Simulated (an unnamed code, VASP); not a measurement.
# Ba6Ge5N2 (Pmmn): VASP beside the unnamed code, part 2 of 2

Aim: how closely do two programs agree when they are given the same cell, functional and k mesh? The structure shown is the start of the unnamed-code relaxation below; VASP solves that cell, so the two are compared at the walk's first step.

VASP 6.6.1 and the unnamed code.

So far: The starting structure; the unnamed code: relaxation, PBEsol.

### 3. VASP: single point, PBEsol, start cell

Level of this step: PBEsol; plane waves and PAW (Ba_sv, Ge_d, N) (VASP).

The same cell, functional, mesh and smearing now go to VASP, with its own data sets.

Lines of VASP's logs that name or quote its potential files are left out.

The input, INCAR:

```
SYSTEM = Ba6Ge5N2
PREC = Accurate
ENCUT = 520
EDIFF = 1E-06
NELM = 120
ISMEAR = -1
SIGMA = 0.05
LREAL = .FALSE.
ALGO = Normal
GGA = PS
NBANDS = 164
LORBIT = 11
LWAVE = .FALSE.
LCHARG = .FALSE.
ISIF = 2
LASPH = .TRUE.
GGA_COMPAT = .FALSE.
KPAR = 4
```

The input, POSCAR:

```
Ba6Ge5N2
1.0
    4.2006310000      0.0000000000      0.0000000000
    0.0000000000     19.0105370000      0.0000000000
    0.0000000000      0.0000000000      9.7008950000
Ba Ge N
12 10 4
Direct
    0.5000001190      0.5000000000      0.2453308690
    0.0000001190      0.0000000000      0.7546691310
    0.5000001190      0.6834435818      0.8883679289
    0.5000001190      0.1398413154      0.4644224064
    0.0000001190      0.6398413154      0.5355775936
    0.0000001190      0.3601586846      0.5355775936
    0.5000001190      0.8601586846      0.4644224064
    0.5000001190      0.0000000000      0.1553405124
    0.5000001190      0.3165564182      0.8883679289
    0.0000001190      0.8165564182      0.1116320711
    0.0000001190      0.1834435818      0.1116320711
    0.0000001190      0.5000000000      0.8446594876
    0.5000001190      0.3073664621      0.2597279942
    0.0000001190      0.3674064152      0.1546154247
    0.0000001190      0.1926335379      0.7402720058
    0.5000001190      0.1325935849      0.8453845753
    0.0000001190      0.6325935849      0.1546154247
    0.5000001190      0.6926335379      0.2597279942
    0.0000001190      0.8073664621      0.7402720058
    0.0000001190      0.0000000000      0.4098510498
    0.5000001190      0.8674064152      0.8453845753
    0.5000001190      0.5000000000      0.5901489502
    0.5000001190      0.4201193397      0.7073447347
    0.5000001190      0.5798806604      0.7073447347
    0.0000001190      0.9201193396      0.2926552653
    0.0000001190      0.0798806604      0.2926552653
```

The input, KPOINTS:

```
Automatic mesh
0
Gamma
9 2 4
0 0 0
```

PAW data sets: Ba_sv, Ge_d and N (PBE family, release 64).

Command:

```bash
> mpirun -np 4 vasp_std
```

Numbers of over 12 decimals in the logs are rounded to 6 here.

Output:

```text
[banner, memory and clock lines left out]
running    4 mpi-ranks, on    1 nodes
 distrk:  each k-point on    1 cores,    4 groups
 distr:  one band on    1 cores,    1 groups

 POSCAR found type information on POSCAR BaGeN
 POSCAR found :  3 types and      26 ions
|                                                                             |
|               ----> ADVICE to this user running VASP <----                  |
|                                                                             |
|     You have a (more or less) 'large supercell' and for larger cells it     |
|     might be more efficient to use real-space projection operators.         |
|     Therefore, try LREAL= Auto in the INCAR file.                           |
|     Mind: For very accurate calculation, you might also keep the            |
|     reciprocal projection scheme (i.e. LREAL=.FALSE.).                      |
|                                                                             |

|                                                                             |
|               ----> ADVICE to this user running VASP <----                  |
|                                                                             |
|     You enforced a specific xc type in the INCAR file but a different       |
|     [... a line on the potential file left out ...]
|     I HOPE YOU KNOW WHAT YOU ARE DOING!                                     |
|                                                                             |

 LDA part: xc-table for (Slater+PW92), standard interpolation
 POSCAR, INCAR and KPOINTS ok, starting setup
 FFT: planning ... GRIDC
 FFT: planning ... GRID_SOFT
 FFT: planning ... GRID
 WAVECAR not read
 entering main loop
       N       E                     dE             d eps       ncg     rms          rms(c)
DAV:   1     0.492518162202E+04    0.49252E+04   -0.10634E+05 13136   0.297E+03
DAV:   2     0.109639839016E+04   -0.38288E+04   -0.36500E+04 10072   0.987E+02
DAV:   3     0.254211097577E+02   -0.10710E+04   -0.10263E+04 11248   0.283E+02
DAV:   4    -0.132681688672E+03   -0.15810E+03   -0.15480E+03 13080   0.116E+02
DAV:   5    -0.140910728663E+03   -0.82290E+01   -0.81545E+01 14096   0.255E+01    0.226E+01
DAV:   6    -0.126855861464E+03    0.14055E+02   -0.97371E+01 15392   0.195E+01    0.136E+01
DAV:   7    -0.126337355984E+03    0.51851E+00   -0.12983E+01 11240   0.776E+00    0.771E+00
DAV:   8    -0.126158309089E+03    0.17905E+00   -0.52422E+00 13128   0.463E+00    0.287E+00
DAV:   9    -0.126006336436E+03    0.15197E+00   -0.67622E-01 13016   0.266E+00    0.126E+00
DAV:  10    -0.126026646167E+03   -0.20310E-01   -0.12555E-01 11488   0.154E+00    0.535E-01
DAV:  11    -0.126025230743E+03    0.14154E-02   -0.25237E-02 15720   0.916E-01    0.184E-01
DAV:  12    -0.126025917699E+03   -0.68696E-03   -0.86718E-03 12704   0.233E-01    0.119E-01
DAV:  13    -0.126025909421E+03    0.82777E-05   -0.10103E-03 12864   0.180E-01    0.614E-02
DAV:  14    -0.126025936812E+03   -0.27391E-04   -0.14299E-04 12048   0.109E-01    0.160E-02
DAV:  15    -0.126025948864E+03   -0.12051E-04   -0.44444E-05 13320   0.223E-02    0.835E-03
DAV:  16    -0.126025947873E+03    0.99091E-06   -0.67140E-06 10192   0.238E-02
   1 F= -.12602595E+03 E0= -.12599571E+03  d E =-.604691E-01
```

From OUTCAR (step 3):

```text
ion  position               nearest neighbor table
   1  0.500  0.500  0.245-  22 3.35  14 3.40  14 3.40  17 3.40  17 3.40  18 3.66  13 3.66   5 4.41
                             6 4.41   6 4.41   5 4.41  12 4.42  12 4.42
   2  0.000  0.000  0.755-  20 3.35  21 3.40  21 3.40  16 3.40  16 3.40  15 3.66  19 3.66   4 4.41
                             7 4.41   7 4.41   4 4.41   8 4.42   8 4.42
   3  0.500  0.683  0.888-  24 2.64  17 3.47  17 3.47  19 3.47  19 3.47  21 3.52  18 3.61  10 3.94
                            10 3.94  12 4.09  12 4.09   5 4.10   5 4.10
   4  0.500  0.140  0.464-  26 2.91  26 2.91  20 3.43  20 3.43  15 3.55  15 3.55  16 3.70  13 3.75
                             8 4.01  11 4.10  11 4.10   2 4.41   2 4.41   6 4.74   6 4.74
   5  0.000  0.640  0.536-  24 2.91  24 2.91  22 3.43  22 3.43  18 3.55  18 3.55  17 3.70  19 3.75
                            12 4.01   3 4.10   3 4.10   1 4.41   1 4.41   7 4.74   7 4.74
   6  0.000  0.360  0.536-  23 2.91  23 2.91  22 3.43  22 3.43  13 3.55  13 3.55  14 3.70  15 3.75
                            12 4.01   9 4.10   9 4.10   1 4.41   1 4.41   4 4.74   4 4.74
   7  0.500  0.860  0.464-  25 2.91  25 2.91  20 3.43  20 3.43  19 3.55  19 3.55  21 3.70  18 3.75
                             8 4.01  10 4.10  10 4.10   2 4.41   2 4.41   5 4.74   5 4.74
   8  0.500  0.000  0.155-  25 2.91  26 2.91  25 2.91  26 2.91  20 3.24  20 3.24   4 4.01   7 4.01
                            11 4.09  11 4.09  10 4.09  10 4.09   2 4.42   2 4.42
   9  0.500  0.317  0.888-  23 2.64  14 3.47  14 3.47  15 3.47  15 3.47  16 3.52  13 3.61  11 3.94
                            11 3.94  12 4.09  12 4.09   6 4.10   6 4.10
  10  0.000  0.817  0.112-  25 2.64  21 3.47  21 3.47  18 3.47  18 3.47  17 3.52  19 3.61   3 3.94
                             3 3.94   8 4.09   8 4.09   7 4.10   7 4.10
  11  0.000  0.183  0.112-  26 2.64  16 3.47  16 3.47  13 3.47  13 3.47  14 3.52  15 3.61   9 3.94
                             9 3.94   8 4.09   8 4.09   4 4.10   4 4.10
  12  0.000  0.500  0.845-  23 2.91  23 2.91  24 2.91  24 2.91  22 3.24  22 3.24   5 4.01   6 4.01
                             9 4.09   9 4.09   3 4.09   3 4.09   1 4.42   1 4.42
  13  0.500  0.307  0.260-  14 2.60  14 2.60  11 3.47  11 3.47   6 3.55   6 3.55   9 3.61   1 3.66
                             4 3.75
  14  0.000  0.367  0.155-  13 2.60  13 2.60   1 3.40   1 3.40   9 3.47   9 3.47  11 3.52   6 3.70

  LATTYP: Found a simple orthorhombic cell.
 ALAT       =     4.2006310000
 B/A-ratio  =     2.3093899464
 C/A-ratio  =     4.5256384100

 Subroutine GETGRP returns: Found  8 space group operations
 (whereof  4 operations were pure point group operations)

The static configuration has the point symmetry C_2v.
 The point group associated with its full space group is D_2h.

 Found     30 irreducible k-points:

   k-points           NKPTS =     30   k-points in BZ     NKDIM =     30   number of bands    NBANDS=    164

   dimension x,y,z NGX =    32 NGY =  144 NGZ =   72
   dimension x,y,z NGXF=    64 NGYF=  288 NGZF=  144

   ENCUT  =  520.0 eV  38.22 Ry    6.18 a.u.   7.81 35.35 18.04*2*pi/ulx,y,z

   NELECT =     280.0000    total number of electrons

 k-points in reciprocal lattice and weights: Automatic mesh
   0.00000000  0.00000000  0.00000000       0.014
   0.11111111  0.00000000  0.00000000       0.028
   0.22222222  0.00000000  0.00000000       0.028
   0.33333333  0.00000000  0.00000000       0.028
   0.44444444  0.00000000  0.00000000       0.028
   0.00000000  0.50000000  0.00000000       0.014
   0.11111111  0.50000000  0.00000000       0.028
   0.22222222  0.50000000  0.00000000       0.028
   0.33333333  0.50000000  0.00000000       0.028
[...]
0.33333333  0.50000000  0.50000000       0.028
   0.44444444  0.50000000  0.50000000       0.028

 average (electrostatic) potential at core
       1 -36.6617       2 -36.6617       3 -36.2922       4 -36.6431       5 -36.6431
       6 -36.6431       7 -36.6431       8 -36.5512       9 -36.2922      10 -36.2922
      11 -36.2922      12 -36.5512      13 -74.9505      14 -74.9423      15 -74.9505
      16 -74.9423      17 -74.9423      18 -74.9505      19 -74.9505      20 -75.1500
      21 -74.9423      22 -75.1500      23 -64.6104      24 -64.6104      25 -64.6104
      26 -64.6104

 E-fermi :   3.3059

 k-point     1 :       0.0000    0.0000    0.0000
  band No.  band energies     occupation
    ...
    135       2.5516      2.00000
    136       2.5678      2.00000
    137       2.5812      2.00000
    138       3.0367      1.99087
    139       3.2382      1.58983
    140       3.4006      0.26175
    141       3.5913      0.00662
    142       3.7769      0.00016
    143       3.7819      0.00015
    144       3.9170      0.00001
    ...

 k-point     2 :       0.1111    0.0000    0.0000
  band No.  band energies     occupation
    ...
    134       2.3518      2.00000
    135       2.5359      2.00000
    136       2.5391      2.00000
    137       2.7510      1.99997
    138       3.1470      1.92007
    139       3.4367      0.13626
    140       3.8046      0.00009
    141       3.8370      0.00005
    142       3.9661      0.00000
    143       4.1254      0.00000
    ...

 k-point     3 :       0.2222    0.0000    0.0000
  band No.  band energies     occupation
    ...
    135       2.3569      2.00000
    136       2.4352      2.00000
    137       3.0563      1.98653
    138       3.1879      1.82750
    139       3.2643      1.39357
    140       3.4158      0.19982
    141       3.5467      0.01609
    142       3.6329      0.00288
    143       3.9869      0.00000
    144       4.0760      0.00000
    ...

  Total       -6.3179457     -7.6571823     -7.2419859      0.0000000      0.0000000      0.0000000
  in kB      -13.0666948    -15.8364869    -14.9777831      0.0000000      0.0000000      0.0000000
  external PRESSURE =     -14.6269883 kB  Pullay stress =       0.0000000 kB

  energy-cutoff  :      520.00
  volume of cell :      774.68
      direct lattice vectors                 reciprocal lattice vectors
     4.200631000  0.000000000  0.000000000     0.238059472  0.000000000  0.000000000
     0.000000000 19.010537000  0.000000000     0.000000000  0.052602407  0.000000000
     0.000000000  0.000000000  9.700895000     0.000000000  0.000000000  0.103083272

 POSITION                                       TOTAL-FORCE (eV/Angst)
 -----------------------------------------------------------------------------------
      2.10032      9.50527      2.37993         0.000000      0.000000      0.007419
      0.00000      0.00000      7.32097         0.000000      0.000000     -0.007419
      2.10032     12.99263      8.61796        -0.000000     -0.060452     -0.044969
      2.10032      2.65846      4.50531         0.000000     -0.065469     -0.017950
      0.00000     12.16373      5.19558         0.000000     -0.065469      0.017950
      0.00000      6.84681      5.19558         0.000000      0.065469      0.017950
      2.10032     16.35208      4.50531         0.000000      0.065469     -0.017950
      2.10032      0.00000      1.50694         0.000000      0.000000      0.071584
      2.10032      6.01791      8.61796        -0.000000      0.060452     -0.044969
      0.00000     15.52318      1.08293        -0.000000      0.060452      0.044969
      0.00000      3.48736      1.08293        -0.000000     -0.060452      0.044969
      0.00000      9.50527      8.19395         0.000000      0.000000     -0.071584
      2.10032      5.84320      2.51959        -0.000000      0.017067     -0.018993
      0.00000      6.98459      1.49991         0.000000     -0.005769      0.007456
      0.00000      3.66207      7.18130         0.000000     -0.017067      0.018993
      2.10032      2.52068      8.20099        -0.000000      0.005769     -0.007456
      0.00000     12.02594      1.49991         0.000000      0.005769      0.007456
      2.10032     13.16734      2.51959        -0.000000     -0.017067     -0.018993
      0.00000     15.34847      7.18130         0.000000      0.017067      0.018993
      0.00000      0.00000      3.97592         0.000000      0.000000      0.008029
      2.10032     16.48986      8.20099        -0.000000     -0.005769     -0.007456
      2.10032      9.50527      5.72497         0.000000      0.000000     -0.008029
      2.10032      7.98669      6.86188         0.000000     -0.063003      0.013482
      2.10032     11.02384      6.86188         0.000000      0.063003      0.013482
      0.00000     17.49196      2.83902         0.000000     -0.063003     -0.013482
      0.00000      1.51857      2.83902         0.000000      0.063003     -0.013482
 -----------------------------------------------------------------------------------
    total drift:                               -0.006127     -0.000001      0.002048

  FREE ENERGIE OF THE ION-ELECTRON SYSTEM (eV)
  ---------------------------------------------------
  free  energy   TOTEN  =      -126.0259478727 eV

  energy  without entropy=     -125.9654787343  energy(sigma->0) =     -125.99571330

 total charge
# of ion       s       p       d       tot
------------------------------------------
    1        2.019   5.573   0.355   7.947
    2        2.019   5.573   0.355   7.947
    3        2.020   5.567   0.407   7.993
    4        2.012   5.582   0.324   7.917
    5        2.012   5.582   0.324   7.917
    6        2.012   5.582   0.324   7.917
    7        2.012   5.582   0.324   7.917
    8        2.017   5.570   0.374   7.961
    9        2.020   5.567   0.407   7.993
   10        2.020   5.567   0.407   7.993
   11        2.020   5.567   0.407   7.993
   12        2.017   5.570   0.374   7.961
   13        1.159   1.138   9.981  12.278
   14        1.155   1.156   9.982  12.292
   15        1.159   1.138   9.981  12.278
   16        1.155   1.156   9.982  12.292
   17        1.155   1.156   9.982  12.292
   18        1.159   1.138   9.981  12.278
   19        1.159   1.138   9.981  12.278
   20        1.129   1.248  10.119  12.496
   21        1.155   1.156   9.982  12.292
   22        1.129   1.248  10.119  12.496
   23        1.258   2.322   0.000   3.580
   24        1.258   2.322   0.000   3.580
   25        1.258   2.322   0.000   3.580
   26        1.258   2.322   0.000   3.580
--------------------------------------------------
tot         40.745  87.837 104.468 233.050

[... 3 further parts left out ...]
```

Harder data sets than Ba_sv exist (the GW ones), and pressures, volumes and forces can shift noticeably with them.

### 4. Differences

Known differences besides the potentials themselves: the cutoff is 420 eV in the unnamed code and 520 eV in VASP; the unnamed code makes its cores anew for this functional, VASP keeps those of its PBE data sets. Total energies have different zeros and are not compared.

Forces on 7 of the 26 atoms, those with the largest forces and the largest differences (eV/Å; atoms numbered as in POSCAR):

```csv
atom,"unnamed code x, y, z","VASP x, y, z"
Ba8,"0.000, 0.000, 0.215","0.000, 0.000, 0.072"
Ba9,"0.000, 0.130, -0.113","0.000, 0.060, -0.045"
Ba12,"0.000, 0.000, -0.215","0.000, 0.000, -0.072"
N23,"0.000, -0.171, 0.116","0.000, -0.063, 0.013"
N24,"0.000, 0.171, 0.116","0.000, 0.063, 0.013"
N25,"0.000, -0.171, -0.116","0.000, -0.063, -0.013"
N26,"0.000, 0.171, -0.116","0.000, 0.063, -0.013"
```

The forces differ by 49 meV/Å r.m.s., which is 163.7 % of the r.m.s. force of 0.030 eV/Å (both taken over all components).

### 5. Results

```json
{"r.m.s. force difference (single point, PBEsol, start cell)": "49 meV/Å"}
```

What this shows: The r.m.s. force difference is 49 meV/Å (single point, PBEsol, start cell), beyond the 12 meV/Å picked in this series as the mark of a large difference. What causes the difference of the single point, PBEsol, start cell pair stays open here. Such differences can come from data sets, numerical settings and the points named under the comparisons, not from the functional's error against experiment.

[Lines on the potential files, build, host, timing and source positions are cut from VASP's logs without a mark.]

[Logs are printed without paths, hosts, clocks, repeated set-up lines and the standing remarks that a program may print on its own settings, such as how far it seeks lower states.]

[Hosts, paths, dates, database ids (printed as entryN), source tags and the programs' standing remarks are cut or masked in the printed files.]

[VASP runs that did not converge can be left out without a line of their own.]
